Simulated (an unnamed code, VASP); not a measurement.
# TlI in two plane-wave programs

Wanted: the spread between two codes on one cell, functional and k mesh. The cell is taken from a series of runs on this material, whose earlier steps may have relaxed, scaled, displaced or heated it; both programs get it as it stands.

Main program and level: unnamed code; plane waves, with VASP 6.6.1 beside it; LDA.

## (1) The structure

Symmetry: Pm-3m, No. 221, cubic system. The conventional cell has a = 4.198 Å, b = 4.198 Å, c = 4.198 Å, α = 90.00°, β = 90.00°, γ = 90.00°. Nearest to Tl lie 8 I at 3.64 Å. Nearest to I lie 8 Tl at 3.64 Å. Farther neighbours and most contacts between anions are not listed.

## (2) VASP: relaxation of cell and atoms, LDA

The relaxed volume is the usual yardstick between codes: in a stiff, nearly cubic crystal its relative difference is about their pressure difference at one cell divided by the bulk modulus.

Lines of VASP's logs that name or quote its potential files are left out.

INCAR reads:

```
ALGO = Normal
EDIFF = 1E-7
EDIFFG = -0.005
ENCUT = 600
IBRION = 2
ISIF = 3
ISMEAR = 0
LASPH = T
LCHARG = F
LREAL = F
LWAVE = F
NELM = 60
NSW = 100
PREC = Accurate
SIGMA = 0.02
```

POSCAR reads:

```
TlI
1.0
    4.1980000000      0.0000000000      0.0000000000
    0.0000000000      4.1980000000      0.0000000000
    0.0000000000      0.0000000000      4.1980000000
Tl I
1 1
Direct
    0.0000000000      0.0000000000      0.0000000000
    0.5000000000      0.5000000000      0.5000000000
```

KPOINTS reads:

```
k-points
0
Gamma
  6 6 6
```

The projector-augmented-wave data sets are Tl_d and I (LDA family, release 64).

Run with:

```
$ mpirun -np 1 vasp_std > vasp.out
```

Numbers of over 12 decimals in the logs are rounded to 6 here.

The log of the run:

```text
[banner, memory and clock lines left out]
POSCAR found type information on POSCAR TlI
 POSCAR found :  2 types and       2 ions
 LDA part: xc-table for (Slater(with rela. corr.)+CA(PZ))
 , standard interpolation
 POSCAR, INCAR and KPOINTS ok, starting setup
 FFT: planning ... GRIDC
 FFT: planning ... GRID_SOFT
 FFT: planning ... GRID
 WAVECAR not read
 entering main loop
N       E                     dE             d eps       ncg     rms          rms(c)
DAV:   1     0.101705084567E+03    0.10171E+03   -0.99996E+03   560   0.135E+03
DAV:   2    -0.221080379206E+01   -0.10392E+03   -0.10177E+03   710   0.255E+02
DAV:   3    -0.606636379781E+01   -0.38556E+01   -0.38511E+01   614   0.429E+01
DAV:   4    -0.611452883870E+01   -0.48165E-01   -0.48163E-01   786   0.525E+00
DAV:   5    -0.611490396129E+01   -0.37512E-03   -0.37512E-03   638   0.367E-01    0.254E+00
DAV:   6    -0.599117291527E+01    0.12373E+00   -0.19776E-01   592   0.256E+00    0.170E+00
DAV:   7    -0.597182938739E+01    0.19344E-01   -0.95770E-02   590   0.158E+00    0.814E-01
DAV:   8    -0.597097921192E+01    0.85018E-03   -0.12590E-02   590   0.813E-01    0.149E-01
DAV:   9    -0.597072716219E+01    0.25205E-03   -0.11356E-03   620   0.251E-01    0.373E-02
DAV:  10    -0.597074485540E+01   -0.17693E-04   -0.96819E-05   602   0.557E-02    0.241E-02
DAV:  11    -0.597074812289E+01   -0.32675E-05   -0.70411E-06   644   0.200E-02    0.488E-03
DAV:  12    -0.597074785638E+01    0.26652E-06   -0.16597E-06   608   0.717E-03    0.105E-03
DAV:  13    -0.597074787195E+01   -0.15567E-07   -0.12929E-07   450   0.268E-03
   1 F= -.59707479E+01 E0= -.59707479E+01  d E =-.597075E+01
[...]
2 F= -.60159005E+01 E0= -.60159005E+01  d E =-.451527E-01
[...]
3 F= -.60191614E+01 E0= -.60191614E+01  d E =-.484135E-01
       N       E                     dE             d eps       ncg     rms          rms(c)
DAV:   1    -0.601982537449E+01   -0.66399E-03   -0.12528E-02   560   0.939E-01    0.148E-01
DAV:   2    -0.601926186006E+01    0.56351E-03   -0.11478E-03   560   0.287E-01    0.477E-02
DAV:   3    -0.601917303249E+01    0.88828E-04   -0.32278E-04   560   0.147E-01    0.373E-02
DAV:   4    -0.601917078771E+01    0.22448E-05   -0.67769E-06   572   0.216E-02    0.108E-02
DAV:   5    -0.601917042517E+01    0.36254E-06   -0.27910E-06   608   0.144E-02    0.431E-03
DAV:   6    -0.601917040031E+01    0.24861E-07   -0.11658E-07   298   0.294E-03
   4 F= -.60191704E+01 E0= -.60191704E+01  d E =-.484225E-01
[... lines that VASP prints between these steps are left out, but for these:]
 ZBRENT: extrapolating
 reached required accuracy - stopping structural energy minimisation
```

OUTCAR, selected parts (step 2):

```text
 ion  position               nearest neighbor table
   1  0.000  0.000  0.000-   2 3.64   2 3.64   2 3.64   2 3.64   2 3.64   2 3.64   2 3.64   2 3.64

   2  0.500  0.500  0.500-   1 3.64   1 3.64   1 3.64   1 3.64   1 3.64   1 3.64   1 3.64   1 3.64

----------------------------------------------------------------------------------------

  volume of cell :      73.9822

  direct lattice vectors                    reciprocal lattice vectors
     4.198000000  0.000000000  0.000000000     0.238208671  0.000000000  0.000000000
     0.000000000  4.198000000  0.000000000     0.000000000  0.238208671  0.000000000
     0.000000000  0.000000000  4.198000000     0.000000000  0.000000000  0.238208671

 Following reciprocal coordinates:
            Coordinates               Weight
  0.000000  0.000000  0.000000      1.000000
  0.166667  0.000000  0.000000      6.000000
  0.333333  0.000000  0.000000      6.000000
  0.500000  0.000000  0.000000      3.000000
  0.166667  0.166667  0.000000     12.000000
  0.333333  0.166667  0.000000     24.000000
  0.500000  0.166667  0.000000     12.000000
  0.333333  0.333333  0.000000     12.000000
  0.500000  0.333333  0.000000     12.000000
  0.500000  0.500000  0.000000      3.000000
  0.166667  0.166667  0.166667      8.000000
  0.333333  0.166667  0.166667     24.000000
  0.500000  0.166667  0.166667     12.000000
  0.333333  0.333333  0.166667     24.000000
  0.500000  0.333333  0.166667     24.000000
  0.500000  0.500000  0.166667      6.000000
  0.333333  0.333333  0.333333      8.000000
  0.500000  0.333333  0.333333     12.000000
  0.500000  0.500000  0.333333      6.000000
  0.500000  0.500000  0.500000      1.000000
   k-points           NKPTS =     20   k-points in BZ     NKDIM =     20   number of bands    NBANDS=     14
   number of dos      NEDOS =    301   number of ions     NIONS =      2
   total plane-waves  NPLWV =  46656
   dimension x,y,z NGX =    36 NGY =   36 NGZ =   36
   dimension x,y,z NGXF=    72 NGYF=   72 NGZF=   72
   ions per type =               1   1
[...]
band No.  band energies     occupation
      1      -7.5811      2.00000
      2      -6.1193      2.00000
      3      -6.0590      2.00000
      4      -6.0206      2.00000
      5      -6.0115      2.00000
      6      -6.0094      2.00000
      7      -1.7047      2.00000
      8       2.6225      2.00000
      9       3.5372      2.00000
     10       3.7668      2.00000
     11       6.9107      0.00000
     12       8.7698      0.00000
     13       9.0821      0.00000
     14      11.2621      0.00000

 k-point     8 :       0.3333    0.3333    0.0000
  band No.  band energies     occupation
      1      -7.5826      2.00000
      2      -6.0995      2.00000
      3      -6.0405      2.00000
      4      -6.0351      2.00000
      5      -6.0006      2.00000
      6      -5.9357      2.00000
      7      -1.0914      2.00000
      8       1.2408      2.00000
      9       2.9583      2.00000
     10       3.7555      2.00000
     11       7.5902      0.00000
     12       9.3254      0.00000
     13       9.7072      0.00000
     14      11.8172      0.00000

 k-point     9 :       0.5000    0.3333    0.0000
  band No.  band energies     occupation
      1      -7.5305      2.00000
      2      -6.0924      2.00000
      3      -6.0498      2.00000
      4      -6.0341      2.00000
      5      -5.9726      2.00000
      6      -5.8803      2.00000
      7      -0.9981      2.00000
      8       1.3206      2.00000
      9       1.9846      2.00000
     10       3.8479      2.00000
     11       8.2444      0.00000
     12       8.9125      0.00000
     13       9.7994      0.00000
     14      11.7238      0.00000

 k-point    10 :       0.5000    0.5000    0.0000
  band No.  band energies     occupation
      1      -7.5074      2.00000
      2      -6.0838      2.00000
      3      -6.0452      2.00000
      4      -6.0452      2.00000
      5      -5.9444      2.00000
      6      -5.8034      2.00000
      7      -0.1860      2.00000
      8       0.8108      2.00000
      9       0.8108      2.00000
     10       3.8902      2.00000
     11       9.0575      0.00000
     12       9.0575      0.00000
     13      10.3655      0.00000
     14      11.0217      0.00000

------------------------ aborting loop because EDIFF is reached ----------------------------------------

  FORCE on cell =-STRESS in cart. coord.  units (eV):
  Direction    XX          YY          ZZ          XY          YZ          ZX
  --------------------------------------------------------------------------------------
  augment    61.23117    61.23117    61.23117    -0.00000     0.00000    -0.00000
  -------------------------------------------------------------------------------------
  Total        0.0077287      0.0077287      0.0077287      0.0000000      0.0000000     -0.0000000
  in kB        0.1841348      0.1841348      0.1841348      0.0000000      0.0000000     -0.0000000
  external PRESSURE =       0.1841348 kB  Pullay stress =       0.0000000 kB

 VOLUME and BASIS-vectors are now :
 -----------------------------------------------------------------------------
  energy-cutoff  :      600.00
  volume of cell :       67.25
      direct lattice vectors                 reciprocal lattice vectors
     4.066559206 -0.000000000  0.000000000     0.245908137  0.000000000  0.000000000
     0.000000000  4.066559206 -0.000000000     0.000000000  0.245908137  0.000000000
    -0.000000000  0.000000000  4.066559206    -0.000000000  0.000000000  0.245908137

 POSITION                                       TOTAL-FORCE (eV/Angst)
 -----------------------------------------------------------------------------------
      0.00000      0.00000      0.00000        -0.000000      0.000000      0.000000
      2.03328      2.03328      2.03328         0.000000      0.000000      0.000000
 -----------------------------------------------------------------------------------
    total drift:                                0.000000      0.000000      0.000000

  FREE ENERGIE OF THE ION-ELECTRON SYSTEM (eV)
  ---------------------------------------------------
  free  energy   TOTEN  =        -6.0191704003 eV

  energy  without entropy=       -6.0191704003  energy(sigma->0) =       -6.01917040

 reached required accuracy - stopping structural energy minimisation

[... 10 further parts left out ...]
```

CONTCAR:

```
TlI
   1.00000000000000
     4.0665592057550404   -0.0000000000000000    0.0000000000000000
     0.0000000000000000    4.0665592057550404   -0.0000000000000000
    -0.0000000000000000    0.0000000000000000    4.0665592057550404
  Tl              I
     1     1
Direct
     0.0000000000000000    0.0000000000000000    0.0000000000000000
     0.5000000000000000    0.5000000000000000    0.5000000000000000
```

## (3) the unnamed code: relaxation of cell and atoms, LDA

The unnamed code runs on its default PAW (the set named soft_2) files.

The same cell, functional (in two slightly different forms), mesh and smearing now go to the unnamed code, which takes its cutoff from its data sets.

input.yaml reads:

```yaml
crystal:
  lattice:
    - [4.198, 0.0, 0.0]
    - [0.0, 4.198, 0.0]
    - [0.0, 0.0, 4.198]
  atoms:
    - { symbol: Tl, position: [0.0, 0.0, 0.0] }
    - { symbol: I, position: [0.5, 0.5, 0.5] }
kpoints:
  mp_grid: { grid: [6, 6, 6] }
hamiltonian:
  xc: lda
scf:
  occupations: { method: gaussian, width: 0.02 }
output:
  forces: true
  stress: true
  eigenvalues: true
relax:
  adjacent_minimum: "off"
  f_tol: 0.005
  max_steps: 80
  cell: { stress_tol: 0.05 }
```

Run with:

```
$ dft run input.yaml --threads 2 --pin off --max-ram 5120MiB --backend cpu --events-out ev --progress --plain --runs-dir out
```

The log of the run:

```text
Engine: dft, x86_64-unknown-linux-gnu
Pseudopotentials: kind: paw
Pseudopotential: Tl, paw, valence charge 13, recommended cutoff 420 eV (normal), Tl.paw
Pseudopotential: I, paw, valence charge 17, recommended cutoff 420 eV (normal), I.paw
Functional definition: SPW92
  exchange = slater_x
  correlation = pw_c
Crystal: 2 atoms, lattice volume = 73.982 Å³
Basis set: ecut = 420 eV, 1419 PW (Γ)
Bands: 19, of which v1, the nominal top of the filled ones, is band 15 counted from 1 (14 counted from 0)
Symmetry: 48 space group operations
Space group: Pm-3m (ITA 221), of the structure as read, at distance tolerance 4.2e-5 Å
k-points: 20 of 216
Non-local potential: Tl, projectors of the file, l = 0: 2, l = 1: 2, l = 2: 2, l = 3: 1
Non-local potential: I, projectors of the file, l = 0: 2, l = 1: 2, l = 2: 2, l = 3: 2
PAW form: soft (Blöchl's): semilocal exchange-correlation on the pseudo side does not see the compensation charge
PAW frozen core: Tl, regenerated for the run's functional, and the local potential with it (the file was generated under x = pbe(κ = 0.804, μ = 0.219515), c = pbe(β = 0.066725))
PAW frozen core: I, regenerated for the run's functional, and the local potential with it (the file was generated under x = pbe(κ = 0.804, μ = 0.219515), c = pbe(β = 0.066725))
PAW one-centre angular grid: Tl, 590 points (default); XC on 64 Gauss nodes
PAW one-centre angular grid: I, 590 points (default); XC on 64 Gauss nodes
Initial density: superposition of atomic densities (neutral atoms: chi_scale 0, normalization atom), corrected by the library's trained network
Initial wavefunctions: pseudopotential atomic-orbital guess
Functional: x = slater, c = lda
SCF iter   1: F=—  HF=-18503.471725 eV  |F-HF|=—  |Δ(HF+E_count)|=         —  Δρ=4.16e-3  dr2=1.13e-2  ethr=1.77e-3  ⟨swp⟩=7.4  Hψ=2074  notcnv=0
preconditioner: auto → Resta (q_TF=auto, 2.347 Å⁻¹)  ε∞=3.6  [insulator: Δε(μ)=1.405 eV  Ē_g=12.064 eV  σ=0.020 eV  W_gap=1.00  n_scr=18 (ndim 8)  ℏωp=19.3 eV  f_vac=0.000  D(μ)=0.00/eV (n_scr^D=0)  ε∞_Penn≈3.6]
SCF iter   2: F=—  HF=-18503.466752 eV  |F-HF|=—  |Δ(HF+E_count)|=   4.97e-3  Δρ=2.13e-3  dr2=2.74e-3  ethr=3.75e-5  ⟨swp⟩=2.0  Hψ=792  notcnv=0
SCF iter   3: F=—  HF=-18503.466073 eV  |F-HF|=—  |Δ(HF+E_count)|=   6.79e-4  Δρ=3.84e-4  dr2=1.10e-4  ethr=9.13e-6  ⟨swp⟩=2.1  Hψ=666  notcnv=0
SCF iter   4: F=—  HF=-18503.466035 eV  |F-HF|=—  |Δ(HF+E_count)|=   3.78e-5  Δρ=1.22e-4  dr2=1.73e-5  ethr=3.65e-7  ⟨swp⟩=2.0  Hψ=680  notcnv=0
SCF iter   5: F=—  HF=-18503.466033 eV  |F-HF|=—  |Δ(HF+E_count)|=   1.86e-6  Δρ=2.58e-5  dr2=4.33e-7  ethr=5.75e-8  ⟨swp⟩=2.4  Hψ=545  notcnv=0
SCF iter   6: F=-18503.466033 eV  HF=-18503.466033 eV  |F-HF|=1.55e-8  |Δ(HF+E_count)|=   1.12e-7  Δρ=6.77e-6  dr2=3.12e-8  ethr=3.33e-10  ⟨swp⟩=7.0  Hψ=1793  notcnv=0
SCF 1 converged in 6 iterations: F = -18503.466033 eV  dr2 = 3.12e-8
  greatest PAW one-centre occupation: 1.000 electrons in one spin orbital (limit 2), on the I atom at site 1 (counted from 0), in its partial waves of l = 2
relax step   1: F+E_penalty+E_count = -18503.46603311 eV  Δ(F+E_penalty+E_count) = +0.000e0 eV  max|allowed force component| = 2.038e-30 eV/Å  Δτ_max = 0.0000 Å  P = -2.136 GPa  Ω = 73.982 Å³  (6 SCF iters, dr2 threshold 1.00e-7 eV, accepted)
[...]
relax step   2: F+E_penalty+E_count = -18503.50766453 eV  Δ(F+E_penalty+E_count) = -4.163e-2 eV  max|allowed force component| = 4.273e-30 eV/Å  Δτ_max = 0.0000 Å  P = -1.045 GPa  Ω = 69.953 Å³  energy of the carried Pulay correction = +7.547e-4 eV  (5 SCF iters, dr2 threshold 2.00e-7 eV, accepted)
[...]
relax step   3: F+E_penalty+E_count = -18503.51735319 eV  Δ(F+E_penalty+E_count) = -9.689e-3 eV  max|allowed force component| = 2.104e-30 eV/Å  Δτ_max = 0.0000 Å  P = +0.285 GPa  Ω = 66.488 Å³  energy of the carried Pulay correction = +1.464e-3 eV  (5 SCF iters, dr2 threshold 2.00e-7 eV, accepted)
[...]
relax step   4: F+E_penalty+E_count = -18503.51777581 eV  Δ(F+E_penalty+E_count) = -4.226e-4 eV  max|allowed force component| = 1.098e-29 eV/Å  Δτ_max = 0.0000 Å  P = -0.024 GPa  Ω = 67.202 Å³  energy of the carried Pulay correction = +1.313e-3 eV  (4 SCF iters, dr2 threshold 2.00e-7 eV, accepted)
[...]
relax step   5: F+E_penalty+E_count = -18503.51653919 eV  Δ(F+E_penalty+E_count) = +1.237e-3 eV  max|allowed force component| = 1.742e-30 eV/Å  Δτ_max = 0.0000 Å  P = -0.032 GPa  Ω = 67.202 Å³  stress off target by 3.19e-2 GPa  SCF on the basis re-selected at this cell (its energy is not comparable with the rows above)  (6 SCF iters)
basis re-selected at this cell: Δ(F+E_penalty+E_count) = +1.237e-3 eV, ΔP = -0.008 GPa vs the last step (what re-selecting the basis moved, of the pressure what is left beyond the Pulay correction that the steps carried, after the strain that the cell walked since its last selection, with what the two solves' SCF thresholds leave and, on support functions, any second-order correction that the steps lacked; it is no m [...]
SCF converged after 6 iterations
Free energy (F): -18503.516539 eV
Harris-Foulkes:  -18503.516539 eV  (|F-HF|=3.64e-12)
Internal energy: -18503.516539 eV  (E = F + TS)
E sigma→0 (E₀):  -18503.516539 eV
Fermi energy:    7.828376 eV
--- Per-component energies (eV) ---
  E_band       = -367.533340
  E_kinetic    = 522.107804
  E_local      = -2738.918845  (includes V_loc(G=0)·N_el)
  E_nonlocal   = 236.027520
  E_hartree    = 1288.301188
  E_xc         = -356.992513
  E_vxc        = -272.493693  (∫ρ·V_xc dr)
  E_paw        = -14525.720630  (= ΣΔE_a)
  E_vpaw       = -690.858655  (= ΣTr[D̂ρ^β])
  E_aug_tail   = 0.000139  (compensation charges beyond the density's cutoff)
  E_ewald      = -2928.960859
  E_core_change = 0.639654  (= ΣΔE_core)
  E_smearing   = -0.000000  (= −TS)
  E_closure    = 0.000000  (closes the sum)
  Σ components = -18503.516539   (vs F -18503.516539, Δ=0.00e0)
--- Forces (eV/Å), atoms counted from 1 ---
  atom   1  Tl    -0.00000000    -0.00000000    -0.00000000
  atom   2  I     -0.00000000    -0.00000000    -0.00000000
  max |Σ_I F_I| component: 4.93e-30 eV/Å
--- Stress (GPa, compression-positive) ---
       -0.031888       0.000000       0.000000
        0.000000      -0.031888       0.000000
        0.000000       0.000000      -0.031888
  P = ⅓ Tr σ = -0.0319 GPa (-0.319 kbar)
--- Band table (eV; the first three rows and the last of 20) ---
  k-point 0: bands = [... 11 lower, 2.5712, 5.9620, 5.9620, 5.9620, 12.7350, 12.7350, 13.9878, 13.9878]
  k-point 1: bands = [... 11 lower, 2.1716, 6.0955, 6.1274, 6.1274, 12.0583, 12.8936, 13.4166, 13.4166]
  k-point 2: bands = [... 11 lower, 1.4091, 6.5078, 6.5078, 6.6401, 10.0570, 12.3465, 12.3465, 13.3161]
  k-point 19: bands = [... 11 lower, 3.7182, 5.1049, 5.1049, 5.1049, 8.3803, 8.3803, 8.3803, 20.5315]
--- Relaxed structure (4 steps of the walk, 4 accepted, 1 SCFs on fresh bases) ---
  F+E_penalty+E_count = -18503.51653919 eV   max|allowed force component| = 1.742e-30 eV/Å   (the final SCF, on the basis selected at the relaxed cell)
  cell:  # Å, volume = 67.2020 Å³
    - [4.065626, 0, 0]
    - [0, 4.065626, 0]
    - [0, 0, 4.065626]
  atoms:
    - { symbol: Tl, position: [0, 0, 0] }
    - { symbol: I, position: [0.5, 0.5, 0.5] }
```

Elapsed: 4.5 s, on 2 threads of Intel Xeon 6975P-C (Granite Rapids), shared host; peak memory 0.43 GiB.

## (4) Side by side

Known differences besides the potentials themselves: the two LDA forms differ slightly; the data sets hold 30 valence electrons in the unnamed code (on its default PAW (the set named soft_2) files) and 20 in VASP; the cutoff is 420 eV in the unnamed code and 600 eV in VASP; VASP's log shows a relativistic correction to its local exchange, the unnamed code's none; the unnamed code adds a Pulay correction to the stress that steers its cell, VASP none. Total energies have different zeros and are not compared.

The two programs side by side:

```
                                         quantity  unnamed  VASP  difference
                                      volume (Å³)   67.20  67.25     -0.07 %
edge a after relaxation, in the typed setting (Å)   4.066  4.067     -0.02 %
```

## (5) Results

```
difference in volume (relaxation of cell and atoms, LDA) : -0.069 %
```

What this shows: The difference in volume is -0.069 % (relaxation of cell and atoms, LDA), within the 1.2 % picked in this series as the mark of a large difference, as far as the stopping tolerances let one tell. The data sets hold unlike numbers of valence electrons (30 in the unnamed code and 20 in VASP), so part of the differences may come from the potentials. Such differences can come from data sets, numerical settings and the points named under the comparisons, not from the functional's error against experiment.

[Lines on the potential files, build, host, timing and source positions are cut from VASP's logs without a mark.]

[Logs are printed without paths, hosts, clocks, repeated set-up lines and the standing remarks that a program may print on its own settings, such as how far it seeks lower states.]

[Hosts, paths, dates, database ids (printed as entryN), source tags and the programs' standing remarks are cut or masked in the printed files.]

[VASP runs that did not converge can be left out without a line of their own.]
